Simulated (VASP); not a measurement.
## CsCaF3 (Pm-3m): formation energy of a point defect

How easily does a point defect form in CsCaF3 (Pm-3m)? The host is relaxed first, then a supercell is run with and without the defect. The start is a computed cell from the Materials Project.

Program: VASP 6.6.1. Level of theory: PBEsol; plane waves and PAW (Cs_sv, Ca_pv, F), in the first sound run; inputs show where later runs differ. Results are calculated unless marked as measured.

### Step 1. The host crystal

The structure is cubic, space group Pm-3m (No. 221). Conventional cell: a = 4.521 Å, b = 4.521 Å, c = 4.521 Å, α = 90.00°, β = 90.00°, γ = 90.00°. Nearest to Cs lie 12 F at 3.20 Å. Nearest to Ca lie 6 F at 2.26 Å. F has 2 Ca at 2.26 Å and 4 Cs at 3.20 Å nearest. Farther neighbours and most contacts between anions are not listed.

### Step 2. Relaxing the host crystal

First cell and atoms are relaxed at a raised cutoff, so that later runs start from this functional's own cell.

INCAR reads:

```
SYSTEM = CsCaF3
PREC = Accurate
ENCUT = 520
EDIFF = 1E-06
NELM = 120
ISMEAR = 0
SIGMA = 0.05
LREAL = .FALSE.
ALGO = Normal
GGA = PS
NBANDS = 25
LORBIT = 11
LWAVE = .FALSE.
LCHARG = .FALSE.
KPAR = 4
IBRION = 2
NSW = 40
ISIF = 3
EDIFFG = -0.02
POTIM = 0.4
```

POSCAR reads:

```
CsCaF3
1.0
    4.5205310000      0.0000000000      0.0000000000
    0.0000000000      4.5205310000      0.0000000000
    0.0000000000      0.0000000000      4.5205310000
Cs Ca F
1 1 3
Direct
    0.0000000000      0.0000000000      0.0000000000
    0.5000000000      0.5000000000      0.5000000000
    0.0000000000      0.5000000000      0.5000000000
    0.5000000000      0.0000000000      0.5000000000
    0.5000000000      0.5000000000      0.0000000000
```

KPOINTS reads:

```
Automatic mesh
0
Gamma
4 4 4
0 0 0
```

The projector-augmented-wave data sets are Cs_sv, Ca_pv and F (PBE family, release 64).

The run is started by

```
> mpirun -np 4 vasp_std
```

Log:

```text
[banner, memory and clock lines left out]
running    4 mpi-ranks, on    1 nodes
 distrk:  each k-point on    1 cores,    4 groups
 distr:  one band on    1 cores,    1 groups

 POSCAR found type information on POSCAR CsCaF
 POSCAR found :  3 types and       5 ions
|                                                                             |
|               ----> ADVICE to this user running VASP <----                  |
|                                                                             |
|     You enforced a specific xc type in the INCAR file but a different       |
|     [... a line on the potential file left out ...]
|     I HOPE YOU KNOW WHAT YOU ARE DOING!                                     |
|                                                                             |

 LDA part: xc-table for (Slater+PW92), standard interpolation
 POSCAR, INCAR and KPOINTS ok, starting setup
 FFT: planning ... GRIDC
 FFT: planning ... GRID_SOFT
 FFT: planning ... GRID
 WAVECAR not read
 entering main loop
       N       E                     dE             d eps       ncg     rms          rms(c)
DAV:   1     0.518232693969E+03    0.51823E+03   -0.17258E+04   509   0.201E+03
DAV:   2     0.568076712200E+02   -0.46143E+03   -0.44238E+03   700   0.491E+02
DAV:   3    -0.237005903118E+02   -0.80508E+02   -0.79666E+02   573   0.184E+02
DAV:   4    -0.287549360208E+02   -0.50543E+01   -0.50401E+01   719   0.492E+01
DAV:   5    -0.288542451143E+02   -0.99309E-01   -0.98949E-01   720   0.657E+00    0.858E+00
DAV:   6    -0.264540612516E+02    0.24002E+01   -0.10605E+01   784   0.308E+01    0.321E+00
DAV:   7    -0.264354089683E+02    0.18652E-01   -0.11480E+00   685   0.753E+00    0.216E+00
DAV:   8    -0.263904636301E+02    0.44945E-01   -0.26418E-01   789   0.701E+00    0.666E-01
DAV:   9    -0.263816014137E+02    0.88622E-02   -0.94478E-02   790   0.254E+00    0.207E-01
DAV:  10    -0.263821285191E+02   -0.52711E-03   -0.72679E-03   647   0.885E-01    0.335E-02
DAV:  11    -0.263821596908E+02   -0.31172E-04   -0.50359E-04   644   0.167E-01    0.229E-02
DAV:  12    -0.263821602143E+02   -0.52347E-06   -0.14502E-04   693   0.853E-02    0.984E-03
DAV:  13    -0.263821593623E+02    0.85205E-06   -0.10972E-05   644   0.271E-02    0.449E-03
DAV:  14    -0.263821592097E+02    0.15260E-06   -0.63283E-07   462   0.115E-02
   1 F= -.26382159E+02 E0= -.26382159E+02  d E =-.263822E+02
 curvature:   0.00 expect dE= 0.000E+00 dE for cont linesearch  0.000E+00
 trial: gam= 0.00000 g(F)=  0.000E+00 g(S)=  0.101E-01 ort = 0.000E+00 (trialstep = 0.100E+01)
 search vector abs. value=  0.101E-01
 bond charge predicted
       N       E                     dE             d eps       ncg     rms          rms(c)
DAV:   1    -0.264699744265E+02   -0.87815E-01   -0.16231E+00   618   0.112E+01    0.219E+00
DAV:   2    -0.263959212047E+02    0.74053E-01   -0.39862E-01   699   0.510E+00    0.414E-01
DAV:   3    -0.263904770483E+02    0.54442E-02   -0.13883E-02   687   0.173E+00    0.229E-01
DAV:   4    -0.263885727096E+02    0.19043E-02   -0.58272E-03   599   0.108E+00    0.621E-02
DAV:   5    -0.263885718897E+02    0.81996E-06   -0.58408E-04   655   0.229E-01    0.321E-02
DAV:   6    -0.263885743935E+02   -0.25038E-05   -0.97466E-05   758   0.811E-02    0.105E-02
DAV:   7    -0.263885744538E+02   -0.60237E-07   -0.93201E-06   680   0.324E-02
   2 F= -.26388574E+02 E0= -.26388574E+02  d E =-.641524E-02
 trial-energy change:   -0.006415  1 .order   -0.006545   -0.010140   -0.002950
 step:   1.4890(harm=  1.4103)  dis= 0.00000  next Energy=   -26.389280 (dE=-0.712E-02)
 bond charge predicted
       N       E                     dE             d eps       ncg     rms          rms(c)
DAV:   1    -0.264085887755E+02   -0.20014E-01   -0.39014E-01   618   0.553E+00    0.107E+00
DAV:   2    -0.263908493411E+02    0.17739E-01   -0.94146E-02   699   0.247E+00    0.202E-01
DAV:   3    -0.263895570324E+02    0.12923E-02   -0.32530E-03   687   0.849E-01    0.112E-01
DAV:   4    -0.263891026537E+02    0.45438E-03   -0.13585E-03   599   0.526E-01    0.293E-02
DAV:   5    -0.263891046731E+02   -0.20194E-05   -0.13634E-04   654   0.110E-01    0.155E-02
DAV:   6    -0.263891068882E+02   -0.22151E-05   -0.22193E-05   733   0.391E-02    0.507E-03
DAV:   7    -0.263891070181E+02   -0.12998E-06   -0.14530E-06   338   0.163E-02
   3 F= -.26389107E+02 E0= -.26389107E+02  d E =-.694781E-02
 curvature:  -0.68 expect dE=-0.397E-04 dE for cont linesearch -0.397E-04
 trial: gam= 0.00000 g(F)=  0.682E-66 g(S)=  0.585E-04 ort =-0.770E-03 (trialstep = 0.110E+01)
 search vector abs. value=  0.585E-04
 reached required accuracy - stopping structural energy minimisation
```

Elapsed: 23 s, on 4 MPI ranks of AMD EPYC 7R43, shared host; peak memory 0.79 GiB; 87 s of CPU time.

The logs omit lines about the potential files and the build; timing stands in the text.

From OUTCAR (step 2):

```text
ion  position               nearest neighbor table
   1  0.000  0.000  0.000-
   2  0.500  0.500  0.500-   3 2.26   4 2.26   5 2.26   5 2.26   4 2.26   3 2.26
   3  0.000  0.500  0.500-   2 2.26   2 2.26
   4  0.500  0.000  0.500-   2 2.26   2 2.26
   5  0.500  0.500  0.000-   2 2.26   2 2.26

  LATTYP: Found a simple cubic cell.
 ALAT       =     4.5205310000

 Subroutine GETGRP returns: Found 48 space group operations
 (whereof 48 operations were pure point group operations)

The static configuration has the point symmetry O_h .

 Found     10 irreducible k-points:

   k-points           NKPTS =     10   k-points in BZ     NKDIM =     10   number of bands    NBANDS=     25

   dimension x,y,z NGX =    36 NGY =   36 NGZ =   36
   dimension x,y,z NGXF=    72 NGYF=   72 NGZF=   72

   ENCUT  =  520.0 eV  38.22 Ry    6.18 a.u.   8.41  8.41  8.41*2*pi/ulx,y,z

   NELECT =      38.0000    total number of electrons

 k-points in reciprocal lattice and weights: Automatic mesh
   0.00000000  0.00000000  0.00000000       0.016
   0.25000000  0.00000000  0.00000000       0.094
   0.50000000  0.00000000  0.00000000       0.047
   0.25000000  0.25000000  0.00000000       0.188
   0.50000000  0.25000000  0.00000000       0.188
   0.50000000  0.50000000  0.00000000       0.047
   0.25000000  0.25000000  0.25000000       0.125
   0.50000000  0.25000000  0.25000000       0.188
   0.50000000  0.50000000  0.25000000       0.094
   0.50000000  0.50000000  0.50000000       0.016

 average (electrostatic) potential at core
       1 -48.2935       2 -46.7601       3 -76.8943       4 -76.8943       5 -76.8943

 E-fermi :  -1.3017

 k-point     1 :       0.0000    0.0000    0.0000
  band No.  band energies     occupation
    ...
     15      -2.0132      2.00000
     16      -2.0132      2.00000
     17      -1.6251      2.00000
     18      -1.6251      2.00000
     19      -1.6251      2.00000
     20       5.4874      0.00000
     21       6.4762      0.00000
     22       6.4762      0.00000
     23       6.9317      0.00000
     24       6.9317      0.00000
    ...

 k-point     2 :       0.2500    0.0000    0.0000
  band No.  band energies     occupation
    ...
     15      -2.0548      2.00000
     16      -2.0548      2.00000
     17      -2.0259      2.00000
     18      -1.7242      2.00000
     19      -1.7242      2.00000
     20       6.3047      0.00000
     21       6.9259      0.00000
     22       7.1493      0.00000
     23       7.3751      0.00000
     24       7.4113      0.00000
    ...

 k-point     3 :       0.5000    0.0000    0.0000
  band No.  band energies     occupation
    ...
     15      -2.1819      2.00000
     16      -2.0084      2.00000
     17      -2.0084      2.00000
     18      -1.8557      2.00000
     19      -1.8557      2.00000
     20       7.1187      0.00000
     21       7.4371      0.00000
     22       7.4830      0.00000
     23       8.0887      0.00000
     24       8.0887      0.00000
    ...

  Total        0.0502428      0.0502428      0.0502428     -0.0000000      0.0000000      0.0000000
  in kB        0.8915844      0.8915844      0.8915844     -0.0000000      0.0000000      0.0000000
  external PRESSURE =       0.8915844 kB  Pullay stress =       0.0000000 kB

  energy-cutoff  :      520.00
  volume of cell :       90.29
      direct lattice vectors                 reciprocal lattice vectors
     4.486151396 -0.000000000  0.000000000     0.222908215 -0.000000000  0.000000000
     0.000000000  4.486151396 -0.000000000     0.000000000  0.222908215  0.000000000
    -0.000000000  0.000000000  4.486151396    -0.000000000  0.000000000  0.222908215

 POSITION                                       TOTAL-FORCE (eV/Angst)
 -----------------------------------------------------------------------------------
      0.00000      0.00000      0.00000        -0.000000      0.000000      0.000000
      2.24308      2.24308      2.24308        -0.000000      0.000000      0.000000
      0.00000      2.24308      2.24308         0.000000      0.000000      0.000000
      2.24308     -0.00000      2.24308        -0.000000      0.000000      0.000000
      2.24308      2.24308     -0.00000        -0.000000      0.000000      0.000000
 -----------------------------------------------------------------------------------
    total drift:                                0.000000      0.000000      0.000000

  FREE ENERGIE OF THE ION-ELECTRON SYSTEM (eV)
  ---------------------------------------------------
  free  energy   TOTEN  =       -26.3891070181 eV

  energy  without entropy=      -26.3891070181  energy(sigma->0) =      -26.38910702

 reached required accuracy - stopping structural energy minimisation

 total charge
# of ion       s       p       d       tot
------------------------------------------
    1        1.844   4.704   0.031   6.579
    2        0.214   6.249   0.678   7.141
    3        1.730   4.357   0.000   6.087
    4        1.730   4.357   0.000   6.087
    5        1.730   4.357   0.000   6.087
--------------------------------------------------
tot          7.248  24.023   0.709  31.981

[... 3 further parts left out ...]
```

The gap is read on the k-mesh alone, so it is an upper bound where the band edges lie off the mesh. The PAW data sets were made with PBE, which is usual practice but a small mismatch for other functionals. The run keeps the 48 symmetry operations of its start, so it cannot find a distortion of lower symmetry.

The steps of the relaxation:

| step | energy less that of the first step (eV) | largest force (eV/Å) | pressure (GPa) | volume (Å³) |
| --- | --- | --- | --- | --- |
| 1 | 0.0000 | 0.0000 | -1.15 | 92.38 |
| 2 | -0.0064 | 0.0000 | -0.34 | 90.97 |
| 3 | -0.0069 | 0.0000 | 0.09 | 90.29 |

| conventional cell, symmetrised | before | after | change |
| --- | --- | --- | --- |
| a (Å) | 4.521 | 4.486 | -0.8 % |
| b (Å) | 4.521 | 4.486 | -0.8 % |
| c (Å) | 4.521 | 4.486 | -0.8 % |
| volume (Å³/atom) | 18.48 | 18.06 | -2.3 % |

Final coordinates:

```cif
data_structure
_symmetry_space_group_name_H-M 'P 1'
_symmetry_Int_Tables_number 1
_cell_length_a 4.4862
_cell_length_b 4.4862
_cell_length_c 4.4862
_cell_angle_alpha 90.000
_cell_angle_beta 90.000
_cell_angle_gamma 90.000
_cell_volume 90.29
loop_
_atom_site_label
_atom_site_type_symbol
_atom_site_fract_x
_atom_site_fract_y
_atom_site_fract_z
_atom_site_occupancy
Cs1 Cs 0.00000 0.00000 0.00000 1
Ca2 Ca 0.50000 0.50000 0.50000 1
F3 F 0.00000 0.50000 0.50000 1
F4 F 0.50000 0.00000 0.50000 1
F5 F 0.50000 0.50000 0.00000 1
```

A gap read on the k-mesh alone can miss the band edges.

This step gave:

```yaml
electronic_cycles: 28
electrons: 38
free_energy_toten: -26.39 eV
fermi_energy: -1.302 eV
labelled_metallic_from_the_levels_on_this_mesh: no
gap_on_the_k_mesh: 7.100 eV
least_direct_gap_on_the_k_mesh: 7.112 eV
```

The run ended after 3 ionic steps, 0.007 eV below its first step, once forces and stress met EDIFFG = -0.02.

(Part 1 of 7 ends here.)

[Lines on the potential files, build, host, timing and source positions are cut from VASP's logs without a mark.]

[Logs are printed without paths, hosts, clocks, repeated set-up lines and the standing remarks that a program may print on its own settings, such as how far it seeks lower states.]

[Hosts, paths, dates, database ids (printed as entryN), source tags and the programs' standing remarks are cut or masked in the printed files.]

[In band tables of VASP the shares of atoms and orbitals are scaled to a sum of 1 inside the atoms' spheres.]

[Runs that stopped without an error message from VASP are left out.]
